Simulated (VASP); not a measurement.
# CdCu3 (Pm-3m) in VASP: a series of runs, part 3 of 3

VASP 6.6.1.

## (7) Relaxation of cell and atoms, BLYP+D3(BJ)

This run uses another cell than the first one, of 14.00 Å³/atom.

Input file INCAR:

```
PREC     = Accurate       # precision mode
ENCUT    = 600            # plane-wave cutoff, eV
EDIFF    = 1E-7           # SCF threshold, eV
ISMEAR   = -1             # smearing method
SIGMA    = 0.15           # smearing width, eV
LREAL    = False          # projectors in reciprocal space
LASPH    = True           # aspherical terms in the spheres
NELM     = 100            # most SCF steps
ALGO     = Normal         # electronic algorithm
ISIF     = 3              # what is computed and relaxed
LWAVE    = False          # write WAVECAR
LCHARG   = False          # write CHGCAR
GGA      = B5             # functional
ALDAX    = 1.0          
AGGAX    = 1.0          
AGGAC    = 1.0          
ALDAC    = 0.0          
IVDW     = 12             # dispersion correction
VDW_S6   = 1.0          
VDW_S8   = 2.6996       
VDW_A1   = 0.4298       
VDW_A2   = 4.2359       
IBRION   = 2              # ionic algorithm
NSW      = 80             # ionic steps
EDIFFG   = -0.01          # ionic threshold
```

Input file KPOINTS:

```
Automatic mesh
0
Gamma
  6 6 6
```

Input file POSCAR:

```
CdCu3
1.0
    3.8257010000      0.0000000000      0.0000000000
    0.0000000000      3.8257010000      0.0000000000
    0.0000000000      0.0000000000      3.8257010000
Cd Cu
1 3
Direct
    0.0000000000      0.0000000000      0.0000000000
    0.0000000000      0.5000000000      0.5000000000
    0.5000000000      0.0000000000      0.5000000000
    0.5000000000      0.5000000000      0.0000000000
```

Potentials or basis: VASP PAW PBE potentials, release 64 (Cd, Cu).

Command:

```
> cat potpaw_PBE.64/Cd/POTCAR potpaw_PBE.64/Cu/POTCAR > POTCAR
> mpirun -np 1 vasp_std > vasp.out
```

OUTCAR:

```text
PREC = Accurate
   ENCUT = 600
   EDIFF = 1E-7
   ISMEAR = -1
   LREAL = False
   LASPH = True
   NELM = 100
   ISIF = 3
   GGA = B5
   IVDW = 12
   IBRION = 2
   NSW = 80
   EDIFFG = -0.01
 IVDW          = 12

 ion  position               nearest neighbor table
   1  0.000  0.000  0.000-   2 2.71   3 2.71   4 2.71   2 2.71   3 2.71   2 2.71   4 2.71   2 2.71
                             3 2.71   4 2.71   3 2.71   4 2.71
   2  0.000  0.500  0.500-   1 2.71   3 2.71   4 2.71   1 2.71   4 2.71   1 2.71   3 2.71   1 2.71
                             3 2.71   4 2.71   4 2.71   3 2.71
   3  0.500  0.000  0.500-   1 2.71   2 2.71   4 2.71   1 2.71   4 2.71   2 2.71   4 2.71   4 2.71
                             1 2.71   2 2.71   1 2.71   2 2.71
   4  0.500  0.500  0.000-   1 2.71   2 2.71   3 2.71   2 2.71   3 2.71   1 2.71   3 2.71   3 2.71
                             1 2.71   2 2.71   2 2.71   1 2.71

  LATTYP: Found a simple cubic cell.
 ALAT       =     3.8257010000

  Lattice vectors:

 A1 = (   3.8257010000,   0.0000000000,   0.0000000000)
 A2 = (   0.0000000000,   3.8257010000,   0.0000000000)
 A3 = (   0.0000000000,   0.0000000000,   3.8257010000)

Analysis of symmetry for initial positions (statically):
=====================================================================
 Subroutine PRICEL returns:
 Original cell was already a primitive cell.

 Routine SETGRP: Setting up the symmetry group for a
 simple cubic supercell.

 Subroutine GETGRP returns: Found 48 space group operations
 (whereof 48 operations were pure point group operations)
[... 144 lines left out ...]
   LEPSILON=     F    determine dielectric tensor
   LRPA    =     F    only Hartree local field effects (RPA)
 conjugate gradient relaxation of ions
 non-spin polarized calculation
  energy-cutoff  :      600.00
  volume of cell :       55.99
 maximum number of plane-waves:      1890
 NGX is ok and might be reduce to    32
   NGX = 15   NGY = 15   NGZ = 15

--------------------------------------- Ionic step        1  -------------------------------------------

 number of electron      44.9999969 magnetization

 Free energy of the ion-electron system (eV)
  ---------------------------------------------------
  ext. energy  EPLUGINS =         0.00000000
  ---------------------------------------------------
  free energy    TOTEN  =        -8.62580054 eV

  energy without entropy =       -8.52348357  energy(sigma->0) =       -8.57464205

------------------------ aborting loop because EDIFF is reached ----------------------------------------

 Edisp (eV)   -4.84966

 E8    (eV) :    -3.5501
[... 75 lines left out ...]
--------------------------------------- Ionic step        3  -------------------------------------------

 number of electron      44.9999999 magnetization

 Free energy of the ion-electron system (eV)
  ---------------------------------------------------
  ext. energy  EPLUGINS =         0.00000000
  ---------------------------------------------------
  free energy    TOTEN  =        -8.41669052 eV

  energy without entropy =       -8.32051786  energy(sigma->0) =       -8.36860419

 E-fermi :   7.0628     XC(G=0): -11.9462

 val. band max:        6.9401433677   @ k =   0.5000   0.3333   0.3333
 cond. band min:       7.1747968228   @ k =   0.5000   0.3333   0.3333
 fundamental gap:      0.2346534551
 Fermi energy:         7.0627919618

 k-point     1 :       0.0000    0.0000    0.0000
  band No.  band energies     occupation
      1      -2.6319      2.00000
      2      -2.5263      2.00000
      3      -2.5263      2.00000
      4      -2.1949      2.00000
      5      -2.1949      2.00000
      6      -2.1949      2.00000
[... 624 lines left out ...]
  FREE ENERGIE OF THE ION-ELECTRON SYSTEM (eV)
  ---------------------------------------------------
  free  energy   TOTEN  =       -13.5260876471 eV

  energy  without entropy=      -13.4299149797  energy(sigma->0) =      -13.47800131

 reached required accuracy - stopping structural energy minimisation
```

OSZICAR:

```text
N       E                     dE             d eps       ncg     rms          rms(c)
DAV:   1     0.410200791651E+03    0.41020E+03   -0.23865E+04  1128   0.298E+03
DAV:   2     0.256442456671E+02   -0.38456E+03   -0.37088E+03  1080   0.474E+02
DAV:   3    -0.986800104224E+01   -0.35512E+02   -0.34184E+02  1235   0.195E+02
[... 33 lines left out ...]
DAV:   6    -0.841668223894E+01    0.22593E-03   -0.39361E-04  1205   0.255E-01    0.271E-02
DAV:   7    -0.841668844698E+01   -0.62080E-05   -0.27445E-05  1475   0.628E-02    0.119E-02
DAV:   8    -0.841669085273E+01   -0.24057E-05   -0.56136E-06  1698   0.384E-02    0.240E-03
DAV:   9    -0.841669052664E+01    0.32609E-06   -0.60650E-07  1345   0.109E-02    0.208E-03
DAV:  10    -0.841669052345E+01    0.31978E-08   -0.39839E-08   641   0.324E-03
   3 F= -.13526088E+02 E0= -.13478001E+02  d E =-.506254E-01
```

CONTCAR:

```text
CdCu3
   1.00000000000000
     3.7628082349073573   -0.0000000000000000    0.0000000000000000
    -0.0000000000000000    3.7628082349073573    0.0000000000000000
    -0.0000000000000000   -0.0000000000000000    3.7628082349073573
  Cd              Cu
     1     3
Direct
     0.0000000000000000    0.0000000000000000    0.0000000000000000
     0.0000000000000000    0.5000000000000000    0.5000000000000000
     0.5000000000000000    0.0000000000000000    0.5000000000000000
     0.5000000000000000    0.5000000000000000    0.0000000000000000

  0.00000000E+00  0.00000000E+00  0.00000000E+00
  0.00000000E+00  0.00000000E+00  0.00000000E+00
  0.00000000E+00  0.00000000E+00  0.00000000E+00
  0.00000000E+00  0.00000000E+00  0.00000000E+00
```

It took 3.8 min on 1 thread of Intel Xeon 8259CL, shared host; peak memory 0.21 GiB.

What came out:

```yaml
Free_energy: -13.5261 eV
Relaxed_volume: 13.32 Å³/atom
Relaxed_cell: a = 3.763 Å, b = 3.763 Å, c = 3.763 Å, α = 90.00°, β = 90.00°, γ = 90.00°
Space_group_after_relaxing_to_0.1_Å: Pm-3m (No. 221)
Energy_gained_by_relaxing: 12.7 meV/atom
Ionic_steps: 3
Pressure_after_relaxing: 0.0 GPa
Band_gap_on_the_k_mesh: zero (an odd number of electrons rules out a gap without spin polarisation)
Dispersion_energy_per_atom: -1.277 eV
```

Step by step:
| step | energy change (eV) | largest force (eV/Å) | pressure (GPa) | volume (Å³) |
| --- | --- | --- | --- | --- |
| 1 | 0.0000 | 0.0000 | -5.67 | 55.99 |
| 2 | -0.0392 | 0.0000 | 3.19 | 52.07 |
| 3 | -0.0506 | 0.0000 | -0.02 | 53.28 |

Final structure:
```yaml
crystal:
  lattice:
    - [3.76281, 0.00000, 0.00000]
    - [0.00000, 3.76281, 0.00000]
    - [0.00000, 0.00000, 3.76281]
  atoms:
    - { symbol: Cd, position: [0.00000, 0.00000, 0.00000] }
    - { symbol: Cu, position: [0.00000, 0.50000, 0.50000] }
    - { symbol: Cu, position: [0.50000, 0.00000, 0.50000] }
    - { symbol: Cu, position: [0.50000, 0.50000, 0.00000] }
```

Caveat: the PAW data sets were made with another functional, which shifts forces and pressure a little.

## (8) Summary

```csv
task,level,potentials or basis,cell,cutoff (eV),gap on the mesh (eV),pressure (GPa),relaxed volume (Å³/atom)
single point,PBEsol+D3(BJ),"VASP PAW PBE potentials, release 64 (Cd, Cu)","a = 3.703 Å, 4 atoms",520,none,1.3,-
single point,LDA,"VASP PAW LDA potentials, release 64 (Cd, Cu)","a = 3.711 Å, 4 atoms",520,none,1.4,-
single point,BLYP+D3(BJ),"VASP PAW PBE potentials, release 64 (Cd, Cu)","a = 3.752 Å, 4 atoms",520,none,1.2,-
relaxation of cell and atoms,PBEsol+D3(BJ),"VASP PAW PBE potentials, release 64 (Cd, Cu)","relaxed from a = 3.826 Å, 4 atoms",600,none,0.0,12.80
relaxation of cell and atoms,LDA,"VASP PAW LDA potentials, release 64 (Cd, Cu)","relaxed from a = 3.826 Å, 4 atoms",600,none,0.0,12.89
relaxation of cell and atoms,BLYP+D3(BJ),"VASP PAW PBE potentials, release 64 (Cd, Cu)","relaxed from a = 3.826 Å, 4 atoms",600,none,0.0,13.32
```

Alike in all rows: no spin polarisation; k mesh 6 × 6 × 6; smearing fermi-dirac 0.15 eV.

Caveats: the PAW data sets were made with another functional, which shifts forces and pressure a little (at least some runs).

Absolute energies hang on the potentials; compare differences alone.
